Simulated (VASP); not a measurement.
# B15As16 (a cell with a defect) in VASP: settings compared, part 2 of 3

VASP 6.6.1.

### Step 3. Single point, PBE

The input, INCAR:

```
SYSTEM = B15As16
PREC = Accurate
ENCUT = 420
EDIFF = 1E-6
ISMEAR = 0
SIGMA = 0.01
LREAL = Auto
LASPH = .TRUE.
NELM = 120
ALGO = Normal
ISIF = 2
LWAVE = .FALSE.
LCHARG = .TRUE.
GGA = PE
LELF = .TRUE.
LVHAR = .TRUE.
NELECT = 126.0
NBANDS = 84
GGA_COMPAT = .FALSE.
```

The input, KPOINTS:

```
Automatic mesh
0
Gamma
  1 1 1
  0.25 0.25 0.25
```

The input, POSCAR:

```
B15As16
1.0
   -4.8093417967      4.8093417967     -4.8093417967
    4.8093417967      4.8093417967      4.8093417967
    4.8093417967     -4.8093417967     -4.8093417967
B As
15 16
Direct
    0.0009534764      0.0005988082      0.7494004840
    0.0049963323      0.2521898870      0.4998053378
    0.0009529542      0.5005782348      0.2493086635
   -0.0032059602      0.7470706950     -0.0030248159
    0.2526293864      0.0047597685      0.4999015860
    0.2453423903      0.2449299675      0.2416602126
    0.2544080845      0.5017073162     -0.0015246960
    0.2488987536      0.7563252166      0.7492771268
    0.5008923924      0.0005178862      0.2493763685
    0.5021786921      0.2540446993     -0.0012963028
    0.4996974229      0.7488375450      0.5016981768
    0.7473467017     -0.0036765313     -0.0030831663
    0.7565844281      0.2485246151      0.7492958645
    0.7491038679      0.4994154481      0.5017207152
    0.7528127465      0.7524599181      0.2570356410
   -0.0031262631     -0.0034723124     -0.0053124889
    0.0050227943      0.2499002733      0.7492722214
    0.0004633519      0.5010888980      0.5002473638
    0.0013458881      0.7519151297      0.2503000258
    0.2503123793      0.0047225342      0.7493425542
    0.2574408238      0.2570886677      0.4962857646
    0.2512566530      0.4999450621      0.2482324340
    0.2495373716      0.7502216530     -0.0016610094
    0.5014512630      0.0000682187      0.5002728405
    0.5003717531      0.2508685527      0.2482462368
    0.5106096957      0.5100702799      0.0026347037
    0.4912474124      0.7440681885      0.7492680741
    0.7522673629      0.0009779533      0.2503236326
    0.7506240621      0.2490955328     -0.0016097152
    0.7445476228      0.4909753181      0.7493761831
    0.7515245460      0.7512593388      0.5041260428
```

Potentials or basis: VASP PAW PBE potentials, release 64 (B, As).

Started as:

```sh
$ cat potpaw_PBE.64/B/POTCAR potpaw_PBE.64/As/POTCAR > POTCAR
$ mpirun -np 1 vasp_std > vasp.out
```

OUTCAR:

```text
SYSTEM = B15As16
   PREC = Accurate
   ENCUT = 420
   EDIFF = 1E-6
   ISMEAR = 0
   LREAL = Auto
   LASPH = .TRUE.
   NELM = 120
   ISIF = 2
   GGA = PE
   NELECT = 126.0

 ion  position               nearest neighbor table
   1  0.001  0.001  0.749-  17 2.07  16 2.07  20 2.07  31 2.07
   2  0.005  0.252  0.500-  17 2.08  18 2.09  28 2.09  21 2.10
   3  0.001  0.501  0.249-  22 2.09  19 2.09  29 2.09  18 2.09
   4  0.997  0.747  0.997-  16 2.08  19 2.08  23 2.09  30 2.10
   5  0.253  0.005  0.500-  20 2.08  24 2.09  19 2.09  21 2.10
   6  0.245  0.245  0.242-  21 2.06  16 2.07  22 2.09  25 2.09
[... 12 lines left out ...]
  19  0.001  0.752  0.250-   4 2.08   3 2.09  15 2.09   5 2.09
  20  0.250  0.005  0.749-   8 2.07   1 2.07  10 2.08   5 2.08
  21  0.257  0.257  0.496-   6 2.06   5 2.10   2 2.10
  22  0.251  0.500  0.248-  11 2.09   3 2.09   6 2.09   7 2.09
  23  0.250  0.750  0.998-   7 2.08   9 2.09   8 2.09   4 2.09
  24  0.501  0.000  0.500-   5 2.09   9 2.09  13 2.09  11 2.09
  25  0.500  0.251  0.248-  14 2.08   9 2.09   6 2.09  10 2.09
  26  0.511  0.510  0.003-  15 2.05  10 2.10   7 2.10
  27  0.491  0.744  0.749-   8 2.06  11 2.10  12 2.10
  28  0.752  0.001  0.250-  12 2.08   9 2.09  15 2.09   2 2.09
  29  0.751  0.249  0.998-  10 2.08   3 2.09  13 2.09  12 2.09
  30  0.745  0.491  0.749-  13 2.06   4 2.10  14 2.10
  31  0.752  0.751  0.504-  15 2.07   1 2.07  11 2.08  14 2.08

  LATTYP: Found a body centered cubic cell.
 ALAT       =     9.6186835934

  Lattice vectors:

 A1 = (  -4.8093417967,   4.8093417967,  -4.8093417967)
 A2 = (   4.8093417967,   4.8093417967,   4.8093417967)
 A3 = (   4.8093417967,  -4.8093417967,  -4.8093417967)

Analysis of symmetry for initial positions (statically):
=====================================================================
 Subroutine PRICEL returns:
 Original cell was already a primitive cell.

 Routine SETGRP: Setting up the symmetry group for a
 body centered cubic supercell.

 Subroutine GETGRP returns: Found  1 space group operations
 (whereof  1 operations were pure point group operations)
 out of a pool of 48 trial point group operations.

The static configuration has the point symmetry C_1 .

Analysis of symmetry for dynamics (positions and initial velocities):
=====================================================================
 Subroutine PRICEL returns:
 Original cell was already a primitive cell.

 Routine SETGRP: Setting up the symmetry group for a
 body centered cubic supercell.

 Subroutine GETGRP returns: Found  1 space group operations
 (whereof  1 operations were pure point group operations)
 out of a pool of 48 trial point group operations.

The dynamic configuration has the point symmetry C_1 .

 Subroutine INISYM returns: Found  1 space group operations
 (whereof  1 operations are pure point group operations),
 and found     1 'primitive' translations

----------------------------------------------------------------------------------------

                                     Primitive cell

  volume of cell :     444.9558

  direct lattice vectors                    reciprocal lattice vectors
    -4.809341797  4.809341797 -4.809341797     0.000000000  0.103964330 -0.103964330
     4.809341797  4.809341797  4.809341797     0.103964330  0.103964330  0.000000000
     4.809341797 -4.809341797 -4.809341797     0.103964330  0.000000000 -0.103964330
[... 98 lines left out ...]
            Coordinates               Weight
  0.250000  0.250000  0.250000      2.000000
   k-points           NKPTS =      1   k-points in BZ     NKDIM =      1   number of bands    NBANDS=     84
   number of dos      NEDOS =    301   number of ions     NIONS =     31
   total plane-waves  NPLWV = 175616
   dimension x,y,z NGX =    56 NGY =   56 NGZ =   56
   dimension x,y,z NGXF=   112 NGYF=  112 NGZF=  112
   ions per type =              15  16
   NGX,Y,Z   is equivalent  to a cutoff of  11.18, 11.18, 11.18 a.u.
   NGXF,Y,Z  is equivalent  to a cutoff of  22.35, 22.35, 22.35 a.u.
 SYSTEM =  B15As16
   PREC   = accura    normal or accurate (medium, high low for compatibility)
   ISTART =      0    job   : 0-new  1-cont  2-samecut
   ICHARG =      2    charge: 1-file 2-atom 10-const
   ISPIN  =      1    spin polarized calculation?
   LNONCOLLINEAR =      F non collinear calculations
   LSORBIT =      F    spin-orbit coupling
   LASPH  =      T    aspherical Exc in radial PAW
   ENCUT  =  420.0 eV  30.87 Ry    5.56 a.u.  13.92 13.92 13.92*2*pi/ulx,y,z
   NELM   =    120;   NELMIN=  2; NELMDL= -5     # of ELM steps
   EDIFF  = 0.1E-05   stopping-criterion for ELM
   LREAL  =      T    real-space projection
   EDIFFG = 0.1E-04   stopping-criterion for IOM
   NSW    =      0    number of steps for IOM
   IBRION =     -1    ionic relax: 0-MD 1-quasi-New 2-CG
   NFREE  =      0    steps in history (QN), initial steepest desc. (CG)
   ISIF   =      2    stress and relaxation
   ISYM   =      2    0-nonsym 1-usesym 2-fastsym
   POTIM  = 0.5000    time-step for ionic-motion
   TEBEG  =    0.0;   TEEND  =   0.0 temperature during run
   PSTRESS=    0.0 pullay stress
   NELECT =     126.0000    total number of electrons
   NUPDOWN=      -1.0000    fix difference up-down
   EMIN   =  10.00;   EMAX   =-10.00  energy-range for DOS
   EFERMI =   0.00;   METHOD = LEGACY
   ISMEAR =     0;   SIGMA  =   0.01  broadening in eV -4-tet -1-fermi 0-gaus
   EFERMI_NEDOS =   21; number of points for ismear=-14 and -15
   IALGO  =     38    algorithm
   IMIX   =      4    mixing-type and parameters
     AMIX     =   0.40;   BMIX     =  1.00
     AMIX_MAG =   1.60;   BMIX_MAG =  1.00
  volume/ion in A,a.u.               =      14.35        96.86
  Fermi-wavevector in a.u.,A,eV,Ry     =   1.075044  2.031538 15.724505  1.155719
  Thomas-Fermi vector in A             =   2.210889
   LORBIT       =      0    0 simple, 1 ext, 2 COOP (PROOUT), +10 PAW based schemes
   GGA     = PE    functional components
   LHFCALC =     F    Hartree Fock is set to
   AEXX    =    0.0000 exact exchange contribution
   IVDW    =     0    specifies the selected vdW correction
   LEPSILON=     F    determine dielectric tensor
   LRPA    =     F    only Hartree local field effects (RPA)
 non-spin polarized calculation
 Gauss-broadening in eV      SIGMA  =   0.01
  energy-cutoff  :      420.00
  volume of cell :      444.96
 maximum number of plane-waves:      8676
 NGX is ok and might be reduce to    56
   NGX = 27   NGY = 27   NGZ = 27

 number of electron     125.9999998 magnetization

 Free energy of the ion-electron system (eV)
  ---------------------------------------------------
  ext. energy  EPLUGINS =         0.00000000
  ---------------------------------------------------
  free energy    TOTEN  =      -165.27629258 eV

  energy without entropy =     -165.27629258  energy(sigma->0) =     -165.27629258

 E-fermi :   5.8854     XC(G=0): -10.4331

 val. band max:        5.8360943389   @ k =   0.2500   0.2500   0.2500
 cond. band min:       6.0173573563   @ k =   0.2500   0.2500   0.2500
 fundamental gap:      0.1812630174
 Fermi energy:         5.8854441587

 k-point     1 :       0.2500    0.2500    0.2500
  band No.  band energies     occupation
      1      -8.5579      2.00000
      2      -8.5341      2.00000
      3      -8.5335      2.00000
      4      -8.1300      2.00000
      5      -6.4099      2.00000
      6      -6.3916      2.00000
[... 67 lines left out ...]
     74       8.3365      0.00000
     75       8.3925      0.00000
 [bands above 75 left out]

------------------------ aborting loop because EDIFF is reached ----------------------------------------

  FORCE on cell =-STRESS in cart. coord.  units (eV):
  Direction    XX          YY          ZZ          XY          YZ          ZX
  --------------------------------------------------------------------------------------
  -------------------------------------------------------------------------------------
  Total       16.0543792      3.3372851     16.0810812      0.0386667      0.0016510      0.0184168
  in kB       57.8078979     12.0167483     57.9040454      0.1392293      0.0059447      0.0663143
  external PRESSURE =      42.5762305 kB  Pullay stress =       0.0000000 kB

 VOLUME and BASIS-vectors are now :
 -----------------------------------------------------------------------------
  energy-cutoff  :      420.00
  volume of cell :      444.96
      direct lattice vectors                 reciprocal lattice vectors
    -4.809341797  4.809341797 -4.809341797     0.000000000  0.103964330 -0.103964330
     4.809341797  4.809341797  4.809341797     0.103964330  0.103964330  0.000000000
     4.809341797 -4.809341797 -4.809341797     0.103964330  0.000000000 -0.103964330

 POSITION                                       TOTAL-FORCE (eV/Angst)
 -----------------------------------------------------------------------------------
      3.60242     -3.59666     -3.60583         0.000047     -0.000925      0.001711
      3.59257     -1.16684     -1.21490         0.005906      0.000288     -0.002645
      3.60188      1.21302      1.20386        -0.000964     -0.006725     -0.000462
      3.59379      3.59205     -5.99580        -0.004155     -0.000483      0.000647
      1.21211     -1.16633     -3.59629        -0.003569     -0.006169     -0.003406
      1.16024      1.19566     -1.16421        -0.001695     -0.006956      0.005388
[... 23 lines left out ...]
      2.38449      2.33805     -4.82352         0.023646     -0.021572      0.022978
      2.42324      4.80289     -2.42579        -0.009200     -0.005983     -0.000421
 -----------------------------------------------------------------------------------
    total drift:                               -0.005704      0.039217     -0.001504

  FREE ENERGIE OF THE ION-ELECTRON SYSTEM (eV)
  ---------------------------------------------------
  free  energy   TOTEN  =      -165.2762925824 eV

  energy  without entropy=     -165.2762925824  energy(sigma->0) =     -165.27629258
```

Run time: 58 s. Hardware: 1 thread of Intel Xeon 6975P-C (Granite Rapids), shared host; peak memory 0.39 GiB.

What came out:

```yaml
Free_energy: -165.2763 eV
Largest_force: 0.048 eV/Å
```

Forces on the atoms (eV/Å):
```
B    0.000 -0.001  0.002
B    0.006  0.000 -0.003
B   -0.001 -0.007  0.000
B   -0.004  0.000  0.001
B   -0.004 -0.006 -0.003
B   -0.002 -0.007  0.005
B    0.006 -0.010 -0.017
B    0.003 -0.006  0.001
B   -0.003  0.004  0.003
B    0.004 -0.006  0.001
B   -0.004 -0.002 -0.003
B    0.001  0.002  0.001
B   -0.005 -0.001 -0.009
B   -0.003  0.003 -0.003
B    0.006  0.013 -0.008
As   0.001 -0.004 -0.006
As   0.009 -0.009  0.011
As   0.013  0.013  0.010
As   0.012  0.005 -0.002
As  -0.008 -0.008  0.000
As   0.017  0.030 -0.015
As  -0.003  0.009  0.002
As  -0.001  0.003  0.009
As  -0.005  0.010 -0.005
As   0.005 -0.002  0.000
As  -0.019  0.028  0.035
As  -0.023 -0.019 -0.028
As  -0.006 -0.002 -0.004
As  -0.007 -0.002  0.003
As   0.024 -0.022  0.023
As  -0.009 -0.006  0.000
```

Caveat: the k points lie up to 0.92 Å⁻¹ apart; the cell carries a net charge on a neutralising background, which shifts energy and pressure; the cell is charged against a uniform background, so pressure and absolute levels hang on convention.

(Part 2 of 3 ends here.)
